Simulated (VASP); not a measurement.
# Which magnetic order does CrB2 take?

Aim: compare collinear orders of CrB2. The start is a cell from a database of measured crystal structures.

Method: PBE, spin-polarised, from parallel moments; plane waves and PAW (Cr_pv, B), in the first sound run; inputs show where later runs differ, in VASP 6.6.1.

This is a report of a sequence of runs, with most program output left out.

## (1) The starting structure

It takes space group P6/mmm (No. 191, hexagonal). Conventional cell: a = 2.970 Å, b = 2.970 Å, c = 3.070 Å, α = 90.00°, β = 90.00°, γ = 120.00°. Cr has 12 B at 2.30 Å nearest. B has 3 B at 1.71 Å and 6 Cr at 2.30 Å nearest. Farther neighbours are not listed.

As a file:

```xyz
3
Lattice="2.9700 0.0000 0.0000 -1.4850 2.5721 0.0000 0.0000 0.0000 3.0700" Properties=species:S:1:pos:R:3 pbc="T T T"
Cr    0.0000    0.0000    0.0000
B     0.0000    1.7147    1.5350
B     1.4850    0.8574    1.5350
```

## (2) Magnetic order, 3 atoms, start order ferro

Each run starts from other signs of the moments at the same geometry and cutoff; gentle mixing helps it keep them. Any wave vector in a name is a fraction of the reciprocal vectors of the first cell as typed.

File INCAR:

```
SYSTEM = CrB2
PREC = Accurate
ENCUT = 390
EDIFF = 1E-06
NELM = 150
ISMEAR = -1
SIGMA = 0.05
LREAL = .FALSE.
ALGO = Normal
GGA = PE
NBANDS = 15
ISPIN = 2
MAGMOM = 2.5 0 0
LASPH = .TRUE.
LMAXMIX = 4
LORBIT = 11
LWAVE = .FALSE.
LCHARG = .TRUE.
KPAR = 4
AMIX = 0.2
BMIX = 1E-04
AMIX_MAG = 0.8
BMIX_MAG = 1E-04
```

File POSCAR:

```
CrB2
1.0
    2.9700000000      0.0000000000      0.0000000000
   -1.4850000000      2.5720954492      0.0000000000
    0.0000000000      0.0000000000      3.0700000000
Cr B
1 2
Direct
    0.0000000000      0.0000000000      0.0000000000
    0.3333333333      0.6666666667      0.5000000000
    0.6666666667      0.3333333333      0.5000000000
```

File KPOINTS:

```
Automatic mesh
0
Gamma
14 14 12
0 0 0
```

Potentials, in the order of the species: Cr_pv and B (PBE family, release 64).

On the command line:

```
$ mpirun -np 4 vasp_std
```

The job ended after 11 s (4 MPI ranks of Intel Xeon 6975P-C (Granite Rapids), shared host; peak memory 0.66 GiB).

The cell holds one magnetic atom, so no antiferromagnetic order fits into it.

This step gave:

- electronic cycles: 15
- electrons: 18
- free energy (TOTEN): -23.96 eV
- energy at zero smearing: -23.95 eV
- Fermi energy: 10.31 eV
- moment of the cell, from the last line of the log: 1.238 μB
- metallic: yes

Spin moment in the PAW sphere by atom:

| atom | spin moment in the PAW sphere (μB) |
| --- | --- |
| Cr1 | 1.26 |
| B2 | -0.02 |
| B3 | -0.02 |

Spin density in the ab plane at fractional z = 0.500, with atoms of B within 0.2 Å of it.

Values in units of 1e-3 e/Å³, 15 rows by 15 columns:
```
 6.2  3.1 -0.7 -3.2 -4.7 -5.4 -5.9 -6.0 -5.9 -5.4 -4.7 -3.2 -0.7  3.1  6.2
 1.8 -0.7 -3.0 -4.6 -5.5 -6.0 -6.0 -6.0 -6.0 -5.5 -4.6 -3.0 -0.7  1.8  3.1
-1.8 -3.2 -4.6 -5.6 -5.9 -5.7 -5.4 -5.7 -5.9 -5.6 -4.6 -3.2 -1.8 -0.7 -0.7
-3.9 -4.7 -5.5 -5.9 -5.4 -4.6 -4.6 -5.4 -5.9 -5.5 -4.7 -3.9 -3.2 -3.0 -3.2
-5.0 -5.4 -6.0 -5.7 -4.6 -4.0 -4.6 -5.7 -6.0 -5.5 -5.0 -4.7 -4.6 -4.6 -4.7
-5.5 -5.9 -6.0 -5.4 -4.6 -4.6 -5.4 -6.0 -5.8 -5.5 -5.5 -5.5 -5.6 -5.5 -5.4
-5.8 -6.0 -6.0 -5.7 -5.4 -5.7 -6.0 -6.0 -5.8 -5.8 -6.0 -5.9 -5.9 -6.0 -5.9
-5.8 -5.9 -6.0 -5.9 -5.9 -6.0 -5.8 -5.8 -6.0 -6.0 -5.7 -5.4 -5.7 -6.0 -6.0
-5.5 -5.4 -5.5 -5.6 -5.5 -5.5 -5.5 -5.8 -6.0 -5.4 -4.6 -4.6 -5.4 -6.0 -5.9
-5.0 -4.7 -4.6 -4.6 -4.7 -5.0 -5.5 -6.0 -5.7 -4.6 -4.0 -4.6 -5.7 -6.0 -5.4
-3.9 -3.2 -3.0 -3.2 -3.9 -4.7 -5.5 -5.9 -5.4 -4.6 -4.6 -5.4 -5.9 -5.5 -4.7
-1.8 -0.7 -0.7 -1.8 -3.2 -4.6 -5.6 -5.9 -5.7 -5.4 -5.7 -5.9 -5.6 -4.6 -3.2
 1.8  3.1  1.8 -0.7 -3.0 -4.6 -5.5 -6.0 -6.0 -6.0 -6.0 -5.5 -4.6 -3.0 -0.7
 6.2  6.2  3.1 -0.7 -3.2 -4.7 -5.4 -5.9 -6.0 -5.9 -5.4 -4.7 -3.2 -0.7  3.1
 8.2  6.2  1.8 -1.8 -3.9 -5.0 -5.5 -5.8 -5.8 -5.5 -5.0 -3.9 -1.8  1.8  6.2
```
Columns run along a (3.0 Å), rows up along b (3.0 Å). Atoms in or near the plane, at fractional coordinates: B at (0.33, 0.67), B at (0.67, 0.33).

Valence density in the ab plane at fractional z = 0.500, with atoms of B within 0.2 Å of it. It is the smooth field of the valence electrons, not physical close to the nuclei.

Values in e/Å³, 15 rows by 15 columns:
```
0.21 0.23 0.29 0.38 0.51 0.67 0.81 0.86 0.81 0.67 0.51 0.38 0.29 0.23 0.21
0.25 0.29 0.36 0.48 0.63 0.77 0.85 0.85 0.77 0.63 0.48 0.36 0.29 0.25 0.23
0.32 0.38 0.48 0.61 0.73 0.75 0.73 0.75 0.73 0.61 0.48 0.38 0.32 0.29 0.29
0.43 0.51 0.63 0.73 0.67 0.50 0.50 0.67 0.73 0.63 0.51 0.43 0.38 0.36 0.38
0.57 0.67 0.77 0.75 0.50 0.32 0.50 0.75 0.77 0.67 0.57 0.51 0.48 0.48 0.51
0.72 0.81 0.85 0.73 0.50 0.50 0.73 0.85 0.81 0.72 0.67 0.63 0.61 0.63 0.67
0.83 0.86 0.85 0.75 0.67 0.75 0.85 0.86 0.83 0.81 0.77 0.73 0.73 0.77 0.81
0.83 0.81 0.77 0.73 0.73 0.77 0.81 0.83 0.86 0.85 0.75 0.67 0.75 0.85 0.86
0.72 0.67 0.63 0.61 0.63 0.67 0.72 0.81 0.85 0.73 0.50 0.50 0.73 0.85 0.81
0.57 0.51 0.48 0.48 0.51 0.57 0.67 0.77 0.75 0.50 0.32 0.50 0.75 0.77 0.67
0.43 0.38 0.36 0.38 0.43 0.51 0.63 0.73 0.67 0.50 0.50 0.67 0.73 0.63 0.51
0.32 0.29 0.29 0.32 0.38 0.48 0.61 0.73 0.75 0.73 0.75 0.73 0.61 0.48 0.38
0.25 0.23 0.25 0.29 0.36 0.48 0.63 0.77 0.85 0.85 0.77 0.63 0.48 0.36 0.29
0.21 0.21 0.23 0.29 0.38 0.51 0.67 0.81 0.86 0.81 0.67 0.51 0.38 0.29 0.23
0.20 0.21 0.25 0.32 0.43 0.57 0.72 0.83 0.83 0.72 0.57 0.43 0.32 0.25 0.21
```
Columns run along a (3.0 Å), rows up along b (3.0 Å). Atoms in or near the plane, at fractional coordinates: B at (0.33, 0.67), B at (0.67, 0.33).

The largest moment at the end is 1.26 μB, and the moments of the cell sum to 1.24 μB.

## (3) Magnetic order, 6 atoms, start order antiferro q=(0,1/2,0)

This step: PBE, spin-polarised, from moments of both signs; plane waves and PAW (Cr_pv, B) (VASP 6.6.1).

System of this step: CrB2. It takes space group P6/mmm (No. 191, hexagonal). Conventional cell: a = 2.970 Å, b = 2.970 Å, c = 3.070 Å, α = 90.00°, β = 90.00°, γ = 120.00°. Nearest to Cr lie 12 B at 2.30 Å. Nearest to B lie 3 B at 1.71 Å and 6 Cr at 2.30 Å. Farther neighbours are not listed.

Changes to INCAR since step 2:

```diff
@@ -10,5 +10,5 @@
 GGA = PE
-NBANDS = 15
+NBANDS = 27
 ISPIN = 2
-MAGMOM = 2.5 0 0
+MAGMOM = 2.5 -2.5 0 0 0 0
 LASPH = .TRUE.
```

File POSCAR:

```
CrB2
1.0
    2.9700000000      0.0000000000      0.0000000000
   -2.9700000000      5.1441908984      0.0000000000
    0.0000000000      0.0000000000      3.0700000000
Cr B
2 4
Direct
    0.0000000000      0.0000000000      0.0000000000
    0.0000000000      0.5000000000      0.0000000000
    0.3333333333      0.3333333334      0.5000000000
    0.3333333333      0.8333333333      0.5000000000
    0.6666666667      0.1666666666      0.5000000000
    0.6666666667      0.6666666666      0.5000000000
```

File KPOINTS:

```
Automatic mesh
0
Gamma
14 7 12
0 0 0
```

On the command line:

```
$ mpirun -np 4 vasp_std
```

Elapsed: 52 s, on 4 MPI ranks; peak memory 1.4 GiB; 3.4 min of CPU time.

The magnetic state follows from one typed start and may not be the lowest.

This step gave:

```yaml
electronic_cycles: 16
electrons: 36
free_energy_toten: -48.01 eV
energy_at_zero_smearing: -47.99 eV
fermi_energy: 10.38 eV
```

Spin moment in the PAW sphere by atom:

| atom | spin moment in the PAW sphere (μB) |
| --- | --- |
| Cr1 | 1.37 |
| Cr2 | -1.37 |
| B3 | 0.01 |
| B4 | -0.01 |
| B5 | -0.01 |
| B6 | 0.01 |

Spin density in the ab plane at fractional z = 0.500, with atoms of B within 0.2 Å of it.

Ten even steps from '_' (-2.24 × 1e-2 e/Å³) to '@' (2.24 × 1e-2 e/Å³):
```
##**++==----::::::----==++**##
++==----::::::::::::----==++++
----::::::--==--::::::----====
::::::..::====::..::::::::::::
....::::--==--::::............
::::--==++++==--::::..______..
--++**##%%##**++--::..____..::
**##%%@@@@%%##**==--::..::--==
##%%@@@@@@%%####**++====++**##
%%%%%%%%%%%%%%####**++**####%%
##############%%##++++##%%####
**++++****######**++**######**
======++****############****++
::::--==++****######****++==--
::::--++++**########**++++--::
::--==++****######****++==--::
==++****############****++====
****######**++**######****++++
######%%##++++##%%############
%%%%####**++**####%%%%%%%%%%%%
####**++====++**####%%@@@@@@%%
**==--::..::--==**##%%@@@@%%##
--::..____..::--++**##%%##**++
::..______..::::--==++++==--::
..............::::--==--::::..
::::::::::::::..::====::..::::
--====----::::::--==--::::::--
++++++==----::::::::::::----==
####**++==----::::::----==++**
####**====--::::::::--====**##
```
Columns run along a (3.0 Å), rows up along b (5.9 Å). Atoms in or near the plane, at fractional coordinates: B at (0.33, 0.33), B at (0.33, 0.83), B at (0.67, 0.17), B at (0.67, 0.67).

Valence density in the ab plane at fractional z = 0.500, with atoms of B within 0.2 Å of it. It is the smooth field of the valence electrons, not physical close to the nuclei.

Ten even steps from '_' (0.20 e/Å³) to '@' (0.87 e/Å³):
```
____..::==##@@@@@@##==::..____
__..::==**%%@@@@%%**==::..____
..::==**##%%##%%##**==::......
--==**####====####**==--::::::
++##%%%%==..==%%%%##++========
##@@@@##====##@@@@####******##
@@@@@@%%##%%@@@@@@@@%%####%%@@
@@@@%%####%%@@@@@@@@%%##%%@@@@
####******####@@@@##====##@@@@
++========++##%%%%==..==%%%%##
--::::::--==**####====####**==
........::==**##%%##%%##**==::
______..::==**%%@@@@%%**==::..
______..::==##@@@@@@##==::..__
______..--++##@@@@##++--..____
____..::==##@@@@@@##==::..____
__..::==**%%@@@@%%**==::..____
..::==**##%%##%%##**==::......
--==**####====####**==--::::::
++##%%%%==..==%%%%##++========
##@@@@##====##@@@@####******##
@@@@@@%%##%%@@@@@@@@%%####%%@@
@@@@%%####%%@@@@@@@@%%##%%@@@@
####******####@@@@##====##@@@@
++========++##%%%%==..==%%%%##
--::::::--==**####====####**==
........::==**##%%##%%##**==::
______..::==**%%@@@@%%**==::..
______..::==##@@@@@@##==::..__
______..--++##@@@@##++--..____
```
Columns run along a (3.0 Å), rows up along b (5.9 Å). Atoms in or near the plane, at fractional coordinates: B at (0.33, 0.33), B at (0.33, 0.83), B at (0.67, 0.17), B at (0.67, 0.67).

The largest moment at the end is 1.37 μB, and the moments of the cell sum to 0.00 μB.

## (4) Magnetic order, 6 atoms, start order antiferro q=(0,1/2,1/2)

Changes to INCAR since step 3:

```diff
@@ -17,3 +17,3 @@
 LWAVE = .FALSE.
-LCHARG = .TRUE.
+LCHARG = .FALSE.
 KPAR = 4
```

File POSCAR:

```
CrB2
1.0
    2.9700000000      0.0000000000      0.0000000000
   -2.9700000000      5.1441908984      0.0000000000
   -1.4850000000      2.5720954492      3.0700000000
Cr B
2 4
Direct
    0.0000000000      0.0000000000      0.0000000000
    0.0000000000      0.5000000000      0.0000000000
    0.3333333333      0.0833333333      0.5000000000
    0.3333333333      0.5833333333      0.5000000000
    0.6666666667      0.9166666666      0.5000000000
    0.6666666667      0.4166666666      0.5000000000
```

File KPOINTS:

```
Automatic mesh
0
Gamma
14 14 14
0 0 0
```

On the command line:

```
$ mpirun -np 4 vasp_std
```

Elapsed: 2 min, on 4 MPI ranks; peak memory 2.3 GiB.

Spin moment in the PAW sphere by atom:

| atom | spin moment in the PAW sphere (μB) |
| --- | --- |
| Cr1 | 1.49 |
| Cr2 | -1.49 |
| B3 | 0.00 |
| B4 | 0.00 |
| B5 | 0.00 |
| B6 | 0.00 |

The largest moment at the end is 1.49 μB, and the moments of the cell sum to 0.00 μB.

## (5) Magnetic order, 6 atoms, start order antiferro q=(0,0,1/2)

INCAR is that of step 4.

File POSCAR:

```
CrB2
1.0
    2.9700000000      0.0000000000      0.0000000000
   -1.4850000000      2.5720954492      0.0000000000
    0.0000000000      0.0000000000      6.1400000000
Cr B
2 4
Direct
    0.0000000000      0.0000000000      0.0000000000
    0.0000000000      0.0000000000      0.5000000000
    0.3333333333      0.6666666667      0.2500000000
    0.3333333333      0.6666666667      0.7500000000
    0.6666666667      0.3333333333      0.2500000000
    0.6666666667      0.3333333333      0.7500000000
```

File KPOINTS:

```
Automatic mesh
0
Gamma
14 14 6
0 0 0
```

On the command line:

```
$ mpirun -np 4 vasp_std
```

Elapsed: 24 s, on 4 MPI ranks; peak memory 0.91 GiB.

The largest moment at the end is 1.49 μB, and the moments of the cell sum to 0.00 μB.

## (6) Spin-orbit coupling, axis [0.0, 0.0, 1.0]

This step: PBE, spin-orbit coupling, spin-polarised from an antiferromagnetic start; plane waves and PAW (Cr_pv, B) (VASP 6.6.1).

SAXIS turns the moments; symmetry is off, so that every direction uses the same k-points.

File INCAR:

```
SYSTEM = CrB2
PREC = Accurate
ENCUT = 390
EDIFF = 1E-07
NELM = 150
ISMEAR = -1
SIGMA = 0.05
LREAL = .FALSE.
ALGO = Normal
GGA = PE
LNONCOLLINEAR = .TRUE.
MAGMOM = 0 0 1.366 0 0 -1.366 0 0 0.01 0 0 -0.01 0 0 -0.01 0 0 0.01
NBANDS = 48
GGA_COMPAT = .FALSE.
LASPH = .TRUE.
LSORBIT = .TRUE.
LORBMOM = .TRUE.
ISYM = -1
LMAXMIX = 4
LORBIT = 11
LWAVE = .FALSE.
LCHARG = .FALSE.
KPAR = 4
AMIX = 0.2
BMIX = 1E-04
AMIX_MAG = 0.8
BMIX_MAG = 1E-04
SAXIS = 0 0 1
ISIF = 0
```

File POSCAR:

```
CrB2
1.0
    2.9700000000      0.0000000000      0.0000000000
   -2.9700000000      5.1441908984      0.0000000000
    0.0000000000      0.0000000000      3.0700000000
Cr B
2 4
Direct
    0.0000000000      0.0000000000      0.0000000000
    0.0000000000      0.5000000000      0.0000000000
    0.3333333333      0.3333333334      0.5000000000
    0.3333333333      0.8333333333      0.5000000000
    0.6666666667      0.1666666666      0.5000000000
    0.6666666667      0.6666666666      0.5000000000
```

File KPOINTS:

```
Automatic mesh
0
Gamma
10 5 9
0 0 0
```

On the command line:

```
$ mpirun -np 4 vasp_ncl
```

Wall time 12 min (4 MPI ranks); peak memory 3.7 GiB; 42 min of CPU time.

This step gave:

```yaml
electronic_cycles: 55
free_energy_toten: -48.03 eV
energy_at_zero_smearing: -48.01 eV
fermi_energy: 10.39 eV
```

Orbital moment by atom:

| atom | x (μB) | y (μB) | z (μB) | size |
| --- | --- | --- | --- | --- |
| Cr1 | 0.0000 | 0.0000 | -0.0100 | 0.0100 |
| Cr2 | 0.0000 | 0.0000 | 0.0100 | 0.0100 |
| B3 | 0.0000 | 0.0000 | 0.0000 | 0.0000 |
| B4 | 0.0000 | 0.0000 | 0.0000 | 0.0000 |
| B5 | 0.0000 | 0.0000 | 0.0000 | 0.0000 |
| B6 | 0.0000 | 0.0000 | 0.0000 | 0.0000 |

On-site spin-orbit energy by atom:

| atom | on-site spin-orbit energy (eV) |
| --- | --- |
| Cr1 | -0.0210 |
| Cr2 | -0.0210 |
| B3 | 0.0000 |
| B4 | 0.0000 |
| B5 | 0.0000 |
| B6 | 0.0000 |

Spin moments are printed in the frame of SAXIS, so no table in Cartesian axes is made from them.

Energy at zero smearing: -48.01297 eV.

## (7) Spin-orbit coupling, axis [-1.0, 0.0, 0.0]

Changes to INCAR since step 6:

```diff
@@ -27,3 +27,3 @@
 BMIX_MAG = 1E-04
-SAXIS = 0 0 1
+SAXIS = -1 0 0
 ISIF = 0
```

POSCAR is that of step 6.

KPOINTS is that of step 6.

On the command line:

```
$ mpirun -np 4 vasp_ncl
```

Run time: 13 min. Hardware: 4 MPI ranks; peak memory 3.7 GiB; 42 min of CPU time.

Numbers from this step:

| Property | Result |
| --- | --- |
| electronic cycles | 48 |

Orbital moment by atom:

| atom | x (μB) | y (μB) | z (μB) | size |
| --- | --- | --- | --- | --- |
| Cr1 | 0.0130 | 0.0000 | 0.0000 | 0.0130 |
| Cr2 | -0.0130 | 0.0000 | 0.0000 | 0.0130 |
| B3 | 0.0000 | 0.0000 | 0.0000 | 0.0000 |
| B4 | 0.0000 | 0.0000 | 0.0000 | 0.0000 |
| B5 | 0.0000 | 0.0000 | 0.0000 | 0.0000 |
| B6 | 0.0000 | 0.0000 | 0.0000 | 0.0000 |

On-site spin-orbit energy by atom:

| atom | on-site spin-orbit energy (eV) |
| --- | --- |
| Cr1 | -0.0211 |
| Cr2 | -0.0211 |
| B3 | 0.0000 |
| B4 | 0.0000 |
| B5 | 0.0000 |
| B6 | 0.0000 |

Spin moments are printed in the frame of SAXIS, so no table in Cartesian axes is made from them.

Energy at zero smearing: -48.01303 eV.

## (8) Summary

This step: collinear magnetic orders, PBE; plane waves and PAW (VASP 6.6.1).

Derived from the runs above.

Numbers from this step:

| Quantity | Value |
| --- | --- |
| mean moment in the lowest run | 1.366 μB |

Orders, by row:

| order | signs | energy above the lowest (meV/magnetic atom) | total moment (μB) | mean moment on carriers (μB) | gap on the mesh (eV) | signs at the end, of the atoms given a moment |
| --- | --- | --- | --- | --- | --- | --- |
| ferro | + | 45.69 | 1.238 | 1.257 | 0 | + |
| antiferro q=(0,1/2,0) | +- | 0 | 0 | 1.366 | 0 | +- |
| antiferro q=(0,1/2,1/2) | +- | 51.45 | 0 | 1.488 | 0 | +- |
| antiferro q=(0,0,1/2) | +- | 76.55 | 0 | 1.486 | 0 | +- |

Anisotropy, by row:

| axis (Cartesian) | energy above the easiest (meV/magnetic atom) |
| --- | --- |
| 0 0 1 | 0.0287 |
| -1 0 0 | 0 |

## (9) What came out

```
lowest order                  : antiferro q=(0,1/2,0)
mean moment in the lowest run : 1.37 μB
easy axis                     : -1 0 0
```

The lowest run started as antiferro q=(0,1/2,0) and holds 1.37 μB on average over the atoms that were given a moment; the next state, from ferro, lies 45.7 meV a magnetic atom higher. It ends with the signs +- and a net moment of 0.00 μB a cell: opposed moments that cancel. The cell was not relaxed for each state; their pressures run from -5.0 to -3.2 GPa, which can move the order. Only these collinear orders were tried, and their comparison leaves spin-orbit coupling out.

[Lines on the potential files, build, host, timing and source positions are cut from VASP's logs without a mark.]

[Logs are printed without paths, hosts, clocks, repeated set-up lines and the standing remarks that a program may print on its own settings, such as how far it seeks lower states.]

[Hosts, paths, dates, database ids (printed as entryN), source tags and the programs' standing remarks are cut or masked in the printed files.]

[Runs that stopped without an error message from VASP are left out.]

[In band tables of VASP the shares of atoms and orbitals are scaled to a sum of 1 inside the atoms' spheres.]
